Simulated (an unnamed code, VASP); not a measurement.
# TiAl in two plane-wave programs

Aim: how closely do two programs agree when they are given the same cell, functional and k mesh? The cell is taken from a series of runs on this material, whose earlier steps may have relaxed, scaled, displaced or heated it; both programs get it as it stands.

Method: plane waves, with VASP 6.6.1 beside it; PBEsol, in the unnamed code.

## 1. Starting point

Symmetry: Pmma, No. 51, orthorhombic system. The conventional cell has a = 8.926 Å, b = 3.156 Å, c = 4.463 Å, α = 90.00°, β = 90.00°, γ = 90.00°. Ti has 8 Al at 2.73 to 2.75 Å and 2 Ti at 2.95 Å nearest. Ti has 8 Al at 2.72 to 2.75 Å and 2 Ti at 2.95 Å nearest. Nearest to Al lie 8 Ti at 2.73 to 2.75 Å and 2 Al at 2.94 Å. Nearest to Al lie 8 Ti at 2.72 to 2.75 Å and 2 Al at 2.94 Å. Farther neighbours are not listed.

## 2. The unnamed code: single point, PBEsol, pair 1

The unnamed code runs on its PAW soft_1 files.

A single point takes one fixed geometry, so differences don't come from the geometry; what else differs is listed under the comparison.

Input file input.yaml:

```yaml
crystal:
  lattice:
    - [3.1556724881, 0.0, 0.0]
    - [0.0, 3.1556724881, -3.1556724881]
    - [0.0, 6.3113449763, 6.3113449763]
  atoms:
    - { symbol: Ti, position: [0.5, 0.0, 0.25] }
    - { symbol: Ti, position: [0.5, 0.4329816985, 0.5] }
    - { symbol: Ti, position: [0.5, 0.0, 0.75] }
    - { symbol: Ti, position: [0.5, 0.5670183015, 0.0] }
    - { symbol: Al, position: [0.0, 0.5, 0.25] }
    - { symbol: Al, position: [0.0, -0.0717039461, 0.5] }
    - { symbol: Al, position: [0.0, 0.5, 0.75] }
    - { symbol: Al, position: [0.0, 0.0717039461, 0.0] }
kpoints:
  mp_grid: { grid: [12, 8, 4] }
hamiltonian:
  xc: pbesol
  pseudopotentials: { kind: paw, paw: { folder: soft_1 }, xc_functional: pbe }
scf:
  occupations: { method: methfessel_paxton, width: 0.2 }
output:
  forces: true
  stress: true
  eigenvalues: true
  write_density: true
  write_potential: true
  elf: true
  volumetric_format: npy
```

On the command line:

```sh
dft run input.yaml --threads 4 --pin off --max-ram 10240MiB --backend cpu --events-out ev --progress --plain --runs-dir out
```

Numbers of over 12 decimals in the logs are rounded to 6 here.

What it wrote:

```text
Engine: dft, aarch64-unknown-linux-gnu
Pseudopotentials: kind: paw
Pseudopotential: Ti, paw, valence charge 12, recommended cutoff 420 eV (normal), soft_1/Ti.paw
Pseudopotential: Al, paw, valence charge 3, recommended cutoff 420 eV (normal), soft_1/Al.paw
Functional definition: PBEsol
  exchange = pbesol_x
  correlation = pbesol_c
Crystal: 8 atoms, lattice volume = 125.700 Å³
Basis set: ecut = 420 eV, 2469 PW (Γ), exchange–correlation on 48×60×120 points (8 copies of the dense FFT grid, shifted against one another)
Bands: 38, of which v1, the nominal top of the filled ones, is band 30 counted from 1 (29 counted from 0)
Symmetry: 8 space group operations
Space group: Pmma (ITA 51), of the structure as read, at distance tolerance 5.0e-5 Å
k-points: 105 of 384
Non-local potential: Ti, projectors of the file, l = 0: 3, l = 1: 2, l = 2: 3, l = 3: 1
Non-local potential: Al, projectors of the file, l = 0: 2, l = 1: 2, l = 2: 1
PAW form: soft (Blöchl's): semilocal exchange-correlation on the pseudo side does not see the compensation charge
PAW frozen core: Ti, regenerated for the run's functional, and the local potential with it (the file was generated under x = pbe(κ = 0.804, μ = 0.219515), c = pbe(β = 0.066725))
PAW frozen core: Al, regenerated for the run's functional, and the local potential with it (the file was generated under x = pbe(κ = 0.804, μ = 0.219515), c = pbe(β = 0.066725))
PAW one-centre angular grid: Ti, 590 points (default); XC on 64 Gauss nodes
PAW one-centre angular grid: Al, 110 points (default); XC on 64 Gauss nodes
Initial density: superposition of atomic densities (chi_scale 0.1, normalization cell, long waves kept (reshape's long-wave potential 0.00 eV rms))
Initial wavefunctions: pseudopotential atomic-orbital guess
Functional: x = pbesol(κ = 0.804, μ = 0.123457), c = pbesol(β = 0.046)
SCF iter   1: F=—  HF=-11997.011801 eV  |F-HF|=—  |Δ(HF+E_count)|=         —  Δρ=4.43e-2  dr2=2.32e0  ethr=3.10e-3  ⟨swp⟩=5.4  Hψ=13896  notcnv=0
preconditioner: auto → Kerker (q_TF=auto, 2.412 Å⁻¹)  [metal: Δε(μ)=0.008 eV  Ē_g=4.061 eV  σ=0.200 eV  W_gap=0.03  n_scr=22 (ndim 8)  ℏωp=17.5 eV  f_vac=0.000  D(μ)=9.59/eV (n_scr^D=100)]
SCF iter   2: F=—  HF=-11996.366798 eV  |F-HF|=—  |Δ(HF+E_count)|=   6.45e-1  S|Δr|=    0.00e0  Δρ=2.06e-2  dr2=5.25e-1  ethr=3.10e-3  ⟨swp⟩=2.4  Hψ=6595  notcnv=0  defer=10
SCF iter   3: F=—  HF=-11996.147178 eV  |F-HF|=—  |Δ(HF+E_count)|=   2.20e-1  S|Δr|=    0.00e0  Δρ=7.46e-3  dr2=8.58e-2  ethr=8.76e-4  ⟨swp⟩=1.5  Hψ=4150  notcnv=0  defer=10
SCF iter   4: F=—  HF=-11996.105866 eV  |F-HF|=—  |Δ(HF+E_count)|=   4.13e-2  S|Δr|=    0.00e0  Δρ=1.30e-3  dr2=2.79e-3  ethr=1.43e-4  ⟨swp⟩=2.0  Hψ=5437  notcnv=0  defer=10
SCF iter   5: F=—  HF=-11996.104952 eV  |F-HF|=—  |Δ(HF+E_count)|=   9.14e-4  S|Δr|=    0.00e0  Δρ=3.55e-4  dr2=1.52e-4  ethr=4.64e-6  ⟨swp⟩=2.0  Hψ=5491  notcnv=0  defer=10
SCF iter   6: F=—  HF=-11996.104921 eV  |F-HF|=—  |Δ(HF+E_count)|=   3.05e-5  S|Δr|=    0.00e0  Δρ=5.79e-5  dr2=3.13e-6  ethr=2.53e-7  ⟨swp⟩=2.0  Hψ=5167  notcnv=0  defer=10
SCF iter   7: F=—  HF=-11996.105168 eV  |F-HF|=—  |Δ(HF+E_count)|=   2.47e-4  S|Δr|=    0.00e0  Δρ=1.67e-5  dr2=3.38e-7  ethr=5.21e-9  ⟨swp⟩=2.9  Hψ=7820  notcnv=0  defer=9
SCF iter   8: F=-11996.105168 eV  HF=-11996.105168 eV  |F-HF|=5.74e-9  |Δ(HF+E_count)|=   7.84e-8  S|Δr|=    0.00e0  Δρ=2.55e-6  dr2=7.00e-9  ethr=1.67e-10  ⟨swp⟩=9.5  Hψ=23192  notcnv=0
SCF 1 converged in 8 iterations: F = -11996.105168 eV  dr2 = 7.00e-9
  greatest PAW one-centre occupation: 0.998 electrons in one spin orbital (limit 2), on the Ti atom at site 3 (counted from 0), in its partial waves of l = 0
SCF converged after 8 iterations
Stability not checked: this state was not tested for a lower state beside it, because cold or Methfessel-Paxton smearing, or corrected tetrahedra, fill the levels in a way that the test cannot read (fill_not_monotonic; see scf.lower_state_search)
Free energy (F): -11996.105168 eV
Harris-Foulkes:  -11996.105168 eV  (|F-HF|=5.74e-9)
Internal energy: -11996.090641 eV  (E = F + TS)
E sigma→0 (E₀):  -11996.101536 eV
Entropy (-TS):   -0.014527 eV (-1.816 meV/atom)
Fermi energy:    11.499972 eV
--- Per-component energies (eV) ---
  E_band       = -635.935664
  E_kinetic    = 1220.823549
  E_local      = -4302.804466  (includes V_loc(G=0)·N_el)
  E_nonlocal   = 292.848580
  E_hartree    = 1781.846564
  E_xc         = -613.421455
  E_vxc        = -700.923067  (∫ρ·V_xc dr)
  E_paw        = -5897.961884  (= ΣΔE_a)
  E_vpaw       = -709.568882  (= ΣTr[D̂ρ^β])
  E_aug_tail   = -0.000327  (compensation charges beyond the density's cutoff)
  E_ewald      = -4478.055295
  E_core_change = 0.634094  (= ΣΔE_core)
  E_smearing   = -0.014527  (= −TS)
  E_closure    = -0.000000  (closes the sum)
  Σ components = -11996.105168   (vs F -11996.105168, Δ=0.00e0)
--- Forces (eV/Å), atoms counted from 1 ---
  atom   1  Ti     0.00000000     0.00000000     0.00000000
  atom   2  Ti     0.00000000    -0.20449274     0.20449274
  atom   3  Ti     0.00000000     0.00000000     0.00000000
  atom   4  Ti     0.00000000     0.20449274    -0.20449274
  atom   5  Al    -0.00000000     0.00000000     0.00000000
  atom   6  Al     0.00000000    -0.10652493     0.10652493
  atom   7  Al     0.00000000     0.00000000     0.00000000
  atom   8  Al     0.00000000     0.10652493    -0.10652493
  max |Σ_I F_I| component: 1.39e-17 eV/Å
--- Stress (GPa, compression-positive) ---
       -2.809742       0.000000      -0.000000
        0.000000       1.938200      -1.601213
       -0.000000      -1.601213       1.938200
  P = ⅓ Tr σ = 0.3556 GPa (3.556 kbar)
--- Band table (eV; the first three rows and the last of 105) ---
  k-point 0: bands = [... 26 lower, 10.1411, 10.2131, 10.2369, 11.6390, 11.6639, 12.2653, 12.2923, 12.4601, ... 4 higher]
  k-point 1: bands = [... 26 lower, 10.2056, 10.2807, 10.7510, 11.5252, 11.9489, 12.2529, 12.2588, 12.4301, ... 4 higher]
  k-point 2: bands = [... 26 lower, 10.2784, 10.2784, 11.2669, 11.2669, 12.2379, 12.2379, 12.5090, 12.5090, ... 4 higher]
  k-point 104: bands = [... 26 lower, 9.6843, 9.6843, 10.9801, 10.9801, 11.1579, 11.1579, 12.0511, 12.0511, ... 4 higher]
```

Elapsed: 11 s, on 4 threads of Arm Neoverse V1, shared host; peak memory 0.68 GiB.

The run ends at a pressure of 0.36 GPa, with forces up to 0.29 eV/Å.

## 3. VASP: single point, PBEsol, pair 1

The same cell, functional, mesh and smearing now go to VASP, with its own data sets.

Lines of VASP's logs that name or quote its potential files are left out.

Input file INCAR:

```
SYSTEM = TiAl
PREC = Accurate
ENCUT = 500
EDIFF = 1E-06
NELM = 120
ISMEAR = 1
SIGMA = 0.2
LREAL = .FALSE.
ALGO = Normal
GGA = PS
NBANDS = 38
LASPH = .TRUE.
LORBIT = 11
LWAVE = .FALSE.
LCHARG = .FALSE.
ISIF = 2
GGA_COMPAT = .FALSE.
KPAR = 2
```

Input file POSCAR:

```
TiAl
1.0
    3.1556724881      0.0000000000      0.0000000000
    0.0000000000      3.1556724881     -3.1556724881
    0.0000000000      6.3113449763      6.3113449763
Ti Al
4 4
Direct
    0.5000000000      0.0000000000      0.2500000000
    0.5000000000      0.4329816985      0.5000000000
    0.5000000000      0.0000000000      0.7500000000
    0.5000000000      0.5670183015      0.0000000000
    0.0000000000      0.5000000000      0.2500000000
    0.0000000000      0.9282960539      0.5000000000
    0.0000000000      0.5000000000      0.7500000000
    0.0000000000      0.0717039461      0.0000000000
```

Input file KPOINTS:

```
Automatic mesh
0
Gamma
12 8 4
0 0 0
```

Potentials, in the order of the species: Ti_sv and Al (PBE family, release 64).

On the command line:

```sh
mpirun -np 2 vasp_std
```

What it wrote:

```text
[banner, memory and clock lines left out]
running    2 mpi-ranks, on    1 nodes
 distrk:  each k-point on    1 cores,    2 groups
 distr:  one band on    1 cores,    1 groups

 POSCAR found type information on POSCAR TiAl
 POSCAR found :  2 types and       8 ions
|                                                                             |
|               ----> ADVICE to this user running VASP <----                  |
|                                                                             |
|     You enforced a specific xc type in the INCAR file but a different       |
|     [... a line on the potential file left out ...]
|     I HOPE YOU KNOW WHAT YOU ARE DOING!                                     |
|                                                                             |

 LDA part: xc-table for (Slater+PW92), standard interpolation
 POSCAR, INCAR and KPOINTS ok, starting setup
 FFT: planning ... GRIDC
 FFT: planning ... GRID_SOFT
 FFT: planning ... GRID
 WAVECAR not read
 entering main loop
       N       E                     dE             d eps       ncg     rms          rms(c)
DAV:   1     0.694614118328E+03    0.69461E+03   -0.28079E+04  7980   0.168E+03
DAV:   2     0.326878900805E+02   -0.66193E+03   -0.64891E+03  7980   0.525E+02
DAV:   3    -0.480993817614E+02   -0.80787E+02   -0.78395E+02 12944   0.158E+02
DAV:   4    -0.582894334686E+02   -0.10190E+02   -0.99552E+01 12056   0.488E+01
DAV:   5    -0.589192849774E+02   -0.62985E+00   -0.62710E+00 12272   0.112E+01    0.208E+01
DAV:   6    -0.521627661871E+02    0.67565E+01   -0.57351E+01 10432   0.466E+01    0.483E+00
DAV:   7    -0.520411019747E+02    0.12166E+00   -0.41944E+00 10706   0.127E+01    0.358E+00
DAV:   8    -0.520605130851E+02   -0.19411E-01   -0.49892E-01 11246   0.662E+00    0.213E+00
DAV:   9    -0.520676898478E+02   -0.71768E-02   -0.11153E+00 11038   0.603E+00    0.191E+00
DAV:  10    -0.520172838545E+02    0.50406E-01   -0.26967E-01 12168   0.308E+00    0.365E-01
DAV:  11    -0.520196284097E+02   -0.23446E-02   -0.17181E-02 10744   0.851E-01    0.166E-01
DAV:  12    -0.520197974536E+02   -0.16904E-03   -0.11356E-03 11880   0.251E-01    0.846E-02
DAV:  13    -0.520197955337E+02    0.19199E-05   -0.21906E-04 12612   0.131E-01    0.109E-02
DAV:  14    -0.520197998403E+02   -0.43067E-05   -0.33137E-05 11656   0.389E-02    0.342E-03
DAV:  15    -0.520197998758E+02   -0.35461E-07   -0.87040E-07  6474   0.799E-03
   1 F= -.52019800E+02 E0= -.52014936E+02  d E =-.145917E-01
```

OUTCAR, selected parts (step 3):

```text
ion  position               nearest neighbor table
   1  0.500  0.000  0.250-   5 2.73   5 2.73   5 2.73   5 2.73   8 2.75   6 2.75   8 2.75   6 2.75

  LATTYP: Found a simple orthorhombic cell.
 ALAT       =     3.1556724881
 B/A-ratio  =     1.4142135624
 C/A-ratio  =     2.8284271248

 Subroutine GETGRP returns: Found  8 space group operations
 (whereof  4 operations were pure point group operations)

The static configuration has the point symmetry C_2v.
 The point group associated with its full space group is D_2h.

 Found    105 irreducible k-points:

   k-points           NKPTS =    105   k-points in BZ     NKDIM =    105   number of bands    NBANDS=     38

   dimension x,y,z NGX =    24 NGY =   36 NGZ =   70
   dimension x,y,z NGXF=    48 NGYF=   72 NGZF=  140

   ENCUT  =  500.0 eV  36.75 Ry    6.06 a.u.   5.75  8.14 16.27*2*pi/ulx,y,z

   NELECT =      60.0000    total number of electrons

 k-points in reciprocal lattice and weights: Automatic mesh
   0.00000000  0.00000000  0.00000000       0.003
   0.08333333  0.00000000  0.00000000       0.005
   0.16666667  0.00000000  0.00000000       0.005
   0.25000000  0.00000000  0.00000000       0.005
   0.33333333  0.00000000  0.00000000       0.005
   0.41666667  0.00000000  0.00000000       0.005
   0.50000000  0.00000000  0.00000000       0.003
   0.00000000  0.12500000  0.00000000       0.005
   0.08333333  0.12500000  0.00000000       0.010
[...]
0.41666667  0.50000000  0.50000000       0.005
   0.50000000  0.50000000  0.50000000       0.003

 average (electrostatic) potential at core
       1 -71.6554       2 -71.7006       3 -71.6554       4 -71.7006       5 -70.7722
       6 -70.7787       7 -70.7722       8 -70.7787

 E-fermi :   8.8153

 k-point     1 :       0.0000    0.0000    0.0000
  band No.  band energies     occupation
    ...
     25       7.2029      2.00000
     26       7.4221      2.00000
     27       7.4604      2.00000
     28       7.5308      2.00000
     29       7.5551      2.00000
     30       8.9534      0.08687
     31       8.9782      0.01268
     32       9.5788     -0.00000
     33       9.6059     -0.00000
     34       9.7727     -0.00000
    ...

 k-point     2 :       0.0833    0.0000    0.0000
  band No.  band energies     occupation
    ...
     25       7.1708      2.00000
     26       7.3931      2.00000
     27       7.4139      2.00000
     28       7.6043      2.00000
     29       7.6333      2.00000
     30       8.9839     -0.00050
     31       9.0165     -0.05152
     32       9.5171     -0.00001
     33       9.5764     -0.00000
     34       9.7121     -0.00000
    ...

 k-point     3 :       0.1667    0.0000    0.0000
  band No.  band energies     occupation
    ...
     26       7.1989      2.00000
     27       7.2652      2.00000
     28       7.7370      2.00000
     29       8.0761      2.00000
     30       8.8476      0.73018
     31       8.9732      0.02544
     32       9.2266     -0.01327
     33       9.2904     -0.00396
     34       9.5028     -0.00001
     35       9.6557     -0.00000
    ...

  Total       -2.1583359      1.5662317      1.5662317      0.0000000     -1.2551303      0.0000000
  in kB      -27.5102068     19.9632309     19.9632309      0.0000000    -15.9979236      0.0000000
  external PRESSURE =       4.1387516 kB  Pullay stress =       0.0000000 kB

  energy-cutoff  :      500.00
  volume of cell :      125.70
      direct lattice vectors                 reciprocal lattice vectors
     3.155672488  0.000000000  0.000000000     0.316889666  0.000000000  0.000000000
     0.000000000  3.155672488 -3.155672488     0.000000000  0.158444833 -0.158444833
     0.000000000  6.311344976  6.311344976     0.000000000  0.079222416  0.079222416

 POSITION                                       TOTAL-FORCE (eV/Angst)
 -----------------------------------------------------------------------------------
      1.57784      1.57784      1.57784         0.000000      0.000000      0.000000
      1.57784      4.52202      1.78932         0.000000     -0.205782      0.205782
      1.57784      4.73351      4.73351         0.000000     -0.000000     -0.000000
      1.57784      1.78932     -1.78932         0.000000      0.205782     -0.205782
      0.00000      3.15567      0.00000        -0.000000      0.000000     -0.000000
      0.00000      6.08507      0.22627         0.000000     -0.104740      0.104740
      0.00000      6.31134      3.15567        -0.000000      0.000000     -0.000000
      0.00000      0.22627     -0.22627         0.000000      0.104740     -0.104740
 -----------------------------------------------------------------------------------
    total drift:                                0.000000     -0.000000     -0.000000

  FREE ENERGIE OF THE ION-ELECTRON SYSTEM (eV)
  ---------------------------------------------------
  free  energy   TOTEN  =       -52.0197998758 eV

  energy  without entropy=      -52.0052081300  energy(sigma->0) =      -52.01493596

 total charge
# of ion       s       p       d       tot
------------------------------------------
    1        2.198   6.124   1.997  10.319
    2        2.200   6.129   1.984  10.313
    3        2.198   6.124   1.997  10.319
    4        2.200   6.129   1.984  10.313
    5        0.420   0.414   0.000   0.835
    6        0.422   0.414   0.000   0.836
    7        0.420   0.414   0.000   0.835
    8        0.422   0.414   0.000   0.836
--------------------------------------------------
tot         10.481  26.162   7.962  44.606

[... 3 further parts left out ...]
```

The run ends at a pressure of 0.41 GPa, with forces up to 0.29 eV/Å.

## 4. Side by side

Known differences besides the potentials themselves: the cutoff is 420 eV in the unnamed code and 500 eV in VASP; the unnamed code makes its cores anew for this functional, VASP keeps those of its PBE data sets. Total energies have different zeros and are not compared.

Compared:

```
      quantity  unnamed  VASP  difference
pressure (GPa)    0.36  0.41       -0.06
```

Forces (eV/Å; atoms numbered as in POSCAR):

```
atom       unnamed x, y, z          VASP x, y, z
 Ti1   0.000, 0.000, 0.000   0.000, 0.000, 0.000
 Ti2  0.000, -0.204, 0.204  0.000, -0.206, 0.206
 Ti3   0.000, 0.000, 0.000   0.000, 0.000, 0.000
 Ti4  0.000, 0.204, -0.204  0.000, 0.206, -0.206
 Al5   0.000, 0.000, 0.000   0.000, 0.000, 0.000
 Al6  0.000, -0.107, 0.107  0.000, -0.105, 0.105
 Al7   0.000, 0.000, 0.000   0.000, 0.000, 0.000
 Al8  0.000, 0.107, -0.107  0.000, 0.105, -0.105
```

The forces differ by 0.9 meV/Å r.m.s., which is 1.0 % of the r.m.s. force of 0.094 eV/Å (both taken over all components).

[end of part 1 of 2]

[Lines on the potential files, build, host, timing and source positions are cut from VASP's logs without a mark.]

[Logs are printed without paths, hosts, clocks, repeated set-up lines and the standing remarks that a program may print on its own settings, such as how far it seeks lower states.]

[Hosts, paths, dates, database ids (printed as entryN), source tags and the programs' standing remarks are cut or masked in the printed files.]

[VASP runs that did not converge can be left out without a line of their own.]
